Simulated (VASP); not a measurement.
# Hf6MgO16 (a cell with a defect) in VASP: notebook, part 2 of 2

VASP 6.6.1. Earlier steps stand in the parts before.

### Step 4. Single point, PBE

File INCAR:

```
SYSTEM = Hf6MgO16
PREC = Accurate
ENCUT = 520
EDIFF = 1E-6
ISMEAR = -1
SIGMA = 0.01
LREAL = .FALSE.
LASPH = .TRUE.
NELM = 120
ALGO = Normal
ISIF = 2
LWAVE = .FALSE.
LCHARG = .TRUE.
GGA = PE
LELF = .TRUE.
LVHAR = .TRUE.
NBANDS = 96
NELECT = 162.0
GGA_COMPAT = .FALSE.
```

File KPOINTS:

```
regular mesh
0
G
  1 1 1
  0 0 0
```

File POSCAR:

```
Hf6MgO16
1.0
    0.0000000000      5.0697034800      5.1017273300
    5.2943205200      0.0000000000      5.1017273300
    5.2943205200      5.0697034800      0.0000000000
Hf Mg O
6 1 16
Direct
    0.2423155415      0.0170983232      0.0181714582
    0.7812514962      1.0081765179      0.4603881914
    0.2292675871      0.0346809291      0.4806502499
    0.7202583858      0.5410769796     -0.0048204820
    0.2231122530      0.5195924632      0.4613556763
    0.7908775691      1.0015268538      0.9564565007
    0.3146101528      0.4489956111      1.0003267229
   -0.0374176384      0.2663011327      0.1361763255
    0.5369128022      0.9094117980      0.4919335983
    0.2990550731      0.4189457420      0.7452033162
    0.9359893272      0.9100713897      0.1836894805
    0.1556779260      0.3748454110      0.3402510929
    0.5677432100      0.9342443658      0.8073635817
    0.3674022654      0.6661455450      0.1084207288
    0.8700437616      0.1063468988      0.6175667681
    0.1652027517      0.8524182747      0.3897402952
    0.6495212249      0.3255756241      0.9590507667
    0.4113818389      0.0954375977      0.1219498981
    0.8994096966      0.6223906394      0.6661409758
    0.1276682948      0.1293220121      0.7609785261
    0.7393065249      0.7033646300      0.1332992804
    0.1630156244      0.7636446862      0.8120935771
    0.5474358169      0.3130102433      0.3924355001
```

Potentials or basis: VASP PAW PBE potentials, release 64 (Hf_pv, Mg, O).

Command:

```sh
$ cat potpaw_PBE.64/Hf_pv/POTCAR potpaw_PBE.64/Mg/POTCAR potpaw_PBE.64/O/POTCAR > POTCAR
$ mpirun -np 1 vasp_gam > vasp.out
```

OUTCAR:

```text
SYSTEM = Hf6MgO16
   PREC = Accurate
   ENCUT = 520
   EDIFF = 1E-6
   ISMEAR = -1
   LREAL = .FALSE.
   LASPH = .TRUE.
   NELM = 120
   ISIF = 2
   GGA = PE
   NELECT = 162.0

 ion  position               nearest neighbor table
   1  0.242  0.017  0.018-  20 2.04  13 2.07  14 2.10  18 2.11   8 2.12  16 2.22  11 2.25  10 2.67
                             2 3.32   7 3.39   3 3.41   5 3.41   4 3.51   6 3.55   6 3.70   4 3.83
   2  0.781  0.008  0.460-  23 2.01  15 2.07   9 2.09  11 2.10  13 2.17  16 2.31  19 2.34   8 2.38
                             1 3.32   3 3.40   5 3.43   4 3.61   4 3.63   6 3.65   6 3.69   3 3.81
   3  0.229  0.035  0.481-   9 1.96  12 2.04  16 2.07  15 2.15  20 2.18  18 2.20  22 2.21   7 3.26
                             6 3.36   2 3.40   1 3.41   5 3.47   2 3.81
   4  0.720  0.541  0.995-  21 2.01  19 2.02  17 2.05   8 2.07  14 2.10  13 2.38  23 2.51   7 3.28
                             1 3.51   6 3.51   5 3.55   2 3.61   2 3.63   1 3.83   5 3.83
   5  0.223  0.520  0.461-  12 2.02  23 2.04  10 2.07  19 2.07  16 2.08  14 2.12  20 2.73   7 3.38
                             1 3.41   2 3.43   3 3.47   4 3.55   1 3.83   4 3.83
   6  0.791  0.002  0.956-  21 2.00  15 2.04  11 2.04  17 2.09  18 2.28  22 2.43  20 2.50  13 2.66
                             3 3.36   7 3.40   4 3.51   1 3.55   2 3.65   2 3.69   1 3.70
   7  0.315  0.449  0.000-  22 2.03  17 2.03  10 2.05  12 2.06  18 2.11  14 2.35   3 3.26   4 3.28
                             5 3.38   1 3.39   6 3.40
   8  0.963  0.266  0.136-   4 2.07   1 2.12   2 2.38
   9  0.537  0.909  0.492-   3 1.96   2 2.09
  10  0.299  0.419  0.745-   7 2.05   5 2.07   1 2.67
  11  0.936  0.910  0.184-   6 2.04   2 2.10   1 2.25
  12  0.156  0.375  0.340-   5 2.02   3 2.04   7 2.06
  13  0.568  0.934  0.807-   1 2.07   2 2.17   4 2.38   6 2.66
  14  0.367  0.666  0.108-   4 2.10   1 2.10   5 2.12   7 2.35
  15  0.870  0.106  0.618-   6 2.04   2 2.07   3 2.15
  16  0.165  0.852  0.390-   3 2.07   5 2.08   1 2.22   2 2.31
  17  0.650  0.326  0.959-   7 2.03   4 2.05   6 2.09
  18  0.411  0.095  0.122-   1 2.11   7 2.11   3 2.20   6 2.28
  19  0.899  0.622  0.666-   4 2.02   5 2.07   2 2.34
  20  0.128  0.129  0.761-   1 2.04   3 2.18   6 2.50   5 2.73
  21  0.739  0.703  0.133-   6 2.00   4 2.01
  22  0.163  0.764  0.812-   7 2.03   3 2.21   6 2.43
  23  0.547  0.313  0.392-   2 2.01   5 2.04   4 2.51

  LATTYP: Found a face centered orthorhombic cell.
 ALAT       =    10.1394069600
 B/A-ratio  =     1.0063167107
 C/A-ratio  =     1.0443057549

  Lattice vectors:

 A1 = (  -5.2943205200,   0.0000000000,  -5.1017273300)
 A2 = (  -5.2943205200,   5.0697034800,   0.0000000000)
 A3 = (   0.0000000000,   5.0697034800,  -5.1017273300)

Analysis of symmetry for initial positions (statically):
=====================================================================
 Subroutine PRICEL returns:
 Original cell was already a primitive cell.

 Routine SETGRP: Setting up the symmetry group for a
 face centered orthorhombic supercell.

 Subroutine GETGRP returns: Found  1 space group operations
 (whereof  1 operations were pure point group operations)
 out of a pool of  8 trial point group operations.

The static configuration has the point symmetry C_1 .

Analysis of symmetry for dynamics (positions and initial velocities):
=====================================================================
 Subroutine PRICEL returns:
 Original cell was already a primitive cell.

 Routine SETGRP: Setting up the symmetry group for a
 face centered orthorhombic supercell.

 Subroutine GETGRP returns: Found  1 space group operations
 (whereof  1 operations were pure point group operations)
 out of a pool of  8 trial point group operations.
[... 103 lines left out ...]
   total plane-waves  NPLWV = 169344
   dimension x,y,z NGX =    54 NGY =   56 NGZ =   56
   dimension x,y,z NGXF=   108 NGYF=  112 NGZF=  112
   ions per type =               6   1  16
   NGX,Y,Z   is equivalent  to a cutoff of  12.48, 12.66, 12.70 a.u.
   NGXF,Y,Z  is equivalent  to a cutoff of  24.96, 25.32, 25.40 a.u.
 SYSTEM =  Hf6MgO16
   PREC   = accura    normal or accurate (medium, high low for compatibility)
   ISTART =      0    job   : 0-new  1-cont  2-samecut
   ICHARG =      2    charge: 1-file 2-atom 10-const
   ISPIN  =      1    spin polarized calculation?
   LNONCOLLINEAR =      F non collinear calculations
   LSORBIT =      F    spin-orbit coupling
   LASPH  =      T    aspherical Exc in radial PAW
   ENCUT  =  520.0 eV  38.22 Ry    6.18 a.u.  13.37 13.67 13.63*2*pi/ulx,y,z
   NELM   =    120;   NELMIN=  2; NELMDL= -5     # of ELM steps
   EDIFF  = 0.1E-05   stopping-criterion for ELM
   LREAL  =      F    real-space projection
   EDIFFG = 0.1E-04   stopping-criterion for IOM
   NSW    =      0    number of steps for IOM
   IBRION =     -1    ionic relax: 0-MD 1-quasi-New 2-CG
   NFREE  =      0    steps in history (QN), initial steepest desc. (CG)
   ISIF   =      2    stress and relaxation
   ISYM   =      2    0-nonsym 1-usesym 2-fastsym
   POTIM  = 0.5000    time-step for ionic-motion
   TEBEG  =    0.0;   TEEND  =   0.0 temperature during run
   PSTRESS=    0.0 pullay stress
   NELECT =     162.0000    total number of electrons
   NUPDOWN=      -1.0000    fix difference up-down
   EMIN   =  10.00;   EMAX   =-10.00  energy-range for DOS
   EFERMI =   0.00;   METHOD = LEGACY
   ISMEAR =    -1;   SIGMA  =   0.01  broadening in eV -4-tet -1-fermi 0-gaus
   EFERMI_NEDOS =   21; number of points for ismear=-14 and -15
   IALGO  =     38    algorithm
   IMIX   =      4    mixing-type and parameters
     AMIX     =   0.40;   BMIX     =  1.00
     AMIX_MAG =   1.60;   BMIX_MAG =  1.00
  volume/ion in A,a.u.               =      11.91        80.35
  Fermi-wavevector in a.u.,A,eV,Ry     =   1.374252  2.596960 25.695549  1.888570
  Thomas-Fermi vector in A             =   2.499696
   LORBIT       =      0    0 simple, 1 ext, 2 COOP (PROOUT), +10 PAW based schemes
   GGA     = PE    functional components
   LHFCALC =     F    Hartree Fock is set to
   AEXX    =    0.0000 exact exchange contribution
   IVDW    =     0    specifies the selected vdW correction
   LEPSILON=     F    determine dielectric tensor
   LRPA    =     F    only Hartree local field effects (RPA)
 non-spin polarized calculation
  energy-cutoff  :      520.00
  volume of cell :      273.87
 maximum number of plane-waves:      3694
 NGX is ok and might be reduce to    54
   NGX = 27   NGY = 27   NGZ = 27

 number of electron     162.0000005 magnetization

 Free energy of the ion-electron system (eV)
  ---------------------------------------------------
  ext. energy  EPLUGINS =         0.00000000
  ---------------------------------------------------
  free energy    TOTEN  =      -193.23812691 eV

  energy without entropy =     -193.23812268  energy(sigma->0) =     -193.23812479

 E-fermi :   2.5023     XC(G=0): -11.0030

 val. band max:        2.3853140212   @ k =   0.0000   0.0000   0.0000
 cond. band min:       2.6192014636   @ k =   0.0000   0.0000   0.0000
 fundamental gap:      0.2338874423
 Fermi energy:         2.5022577265

 k-point     1 :       0.0000    0.0000    0.0000
  band No.  band energies     occupation
      1     -27.4513      2.00000
      2     -27.4353      2.00000
      3     -27.3650      2.00000
      4     -27.3215      2.00000
      5     -27.2920      2.00000
      6     -27.2662      2.00000
[... 85 lines left out ...]
     92       8.4820      0.00000
     93       8.5998      0.00000
 [bands above 93 left out]

------------------------ aborting loop because EDIFF is reached ----------------------------------------

  FORCE on cell =-STRESS in cart. coord.  units (eV):
  Direction    XX          YY          ZZ          XY          YZ          ZX
  --------------------------------------------------------------------------------------
  -------------------------------------------------------------------------------------
  Total       32.8991141     32.6808929     39.3927676      2.4435208      4.7773473      1.8382136
  in kB      192.4663271    191.1896895    230.4554849     14.2950804     27.9484270     10.7539133
  external PRESSURE =     204.7038338 kB  Pullay stress =       0.0000000 kB

 VOLUME and BASIS-vectors are now :
 -----------------------------------------------------------------------------
  energy-cutoff  :      520.00
  volume of cell :      273.87
      direct lattice vectors                 reciprocal lattice vectors
     0.000000000  5.069703480  5.101727330    -0.094440825  0.098625097  0.098006022
     5.294320520  0.000000000  5.101727330     0.094440825 -0.098625097  0.098006022
     5.294320520  5.069703480  0.000000000     0.094440825  0.098625097 -0.098006022

 POSITION                                       TOTAL-FORCE (eV/Angst)
 -----------------------------------------------------------------------------------
      0.18673      1.32059      1.32346         0.019899      0.061485     -0.065805
      2.48073      6.29475      4.02745         0.021365      0.018390     -0.014405
      2.72833      3.59907      1.34659         0.054013     -0.047285     -0.035613
      8.13343      8.69676      6.43499         0.001171     -0.018225     -0.046553
      5.19345      3.47005      3.78908        -0.017773     -0.059708      0.058117
      5.07187      8.85847      4.04263         0.026271      0.009872      0.008202
[... 15 lines left out ...]
      8.34246      4.94351      4.72757         0.023221     -0.051096      0.052999
      3.73486      4.76487      4.38976         0.001159     -0.005021     -0.044305
 -----------------------------------------------------------------------------------
    total drift:                               -0.000773      0.000090      0.000322

  FREE ENERGIE OF THE ION-ELECTRON SYSTEM (eV)
  ---------------------------------------------------
  free  energy   TOTEN  =      -193.2381269102 eV

  energy  without entropy=     -193.2381226750  energy(sigma->0) =     -193.23812479
```

It took 1.7 min on 1 thread of Intel Xeon (Emerald Rapids), shared host; peak memory 0.4 GiB.

Results:

| Property | Result |
| --- | --- |
| Free energy | -193.2381 eV |
| Largest force | 0.149 eV/Å |

Forces on the atoms (eV/Å):
```
Hf   0.020  0.061 -0.066
Hf   0.021  0.018 -0.014
Hf   0.054 -0.047 -0.036
Hf   0.001 -0.018 -0.047
Hf  -0.018 -0.060  0.058
Hf   0.026  0.010  0.008
Mg  -0.003  0.017  0.000
O   -0.071 -0.050 -0.038
O    0.063 -0.050  0.060
O   -0.042 -0.094 -0.008
O    0.063 -0.051  0.048
O    0.014  0.148  0.000
O    0.003 -0.012 -0.021
O    0.062  0.071  0.046
O   -0.088  0.065 -0.050
O    0.006 -0.023 -0.002
O    0.004  0.078  0.050
O   -0.035 -0.014 -0.070
O    0.018  0.047  0.032
O   -0.046  0.061 -0.030
O   -0.076 -0.103  0.069
O    0.023 -0.051  0.053
O    0.001 -0.005 -0.044
```

Caveat: the k points lie up to 1.06 Å⁻¹ apart, too coarse for converged energies, forces and pressures; the cell carries a net charge on a neutralising background, which shifts energy and pressure; the cell is charged against a uniform background, so pressure and absolute levels hang on convention; spin-orbit coupling is left out, which moves the levels of the heavy elements.
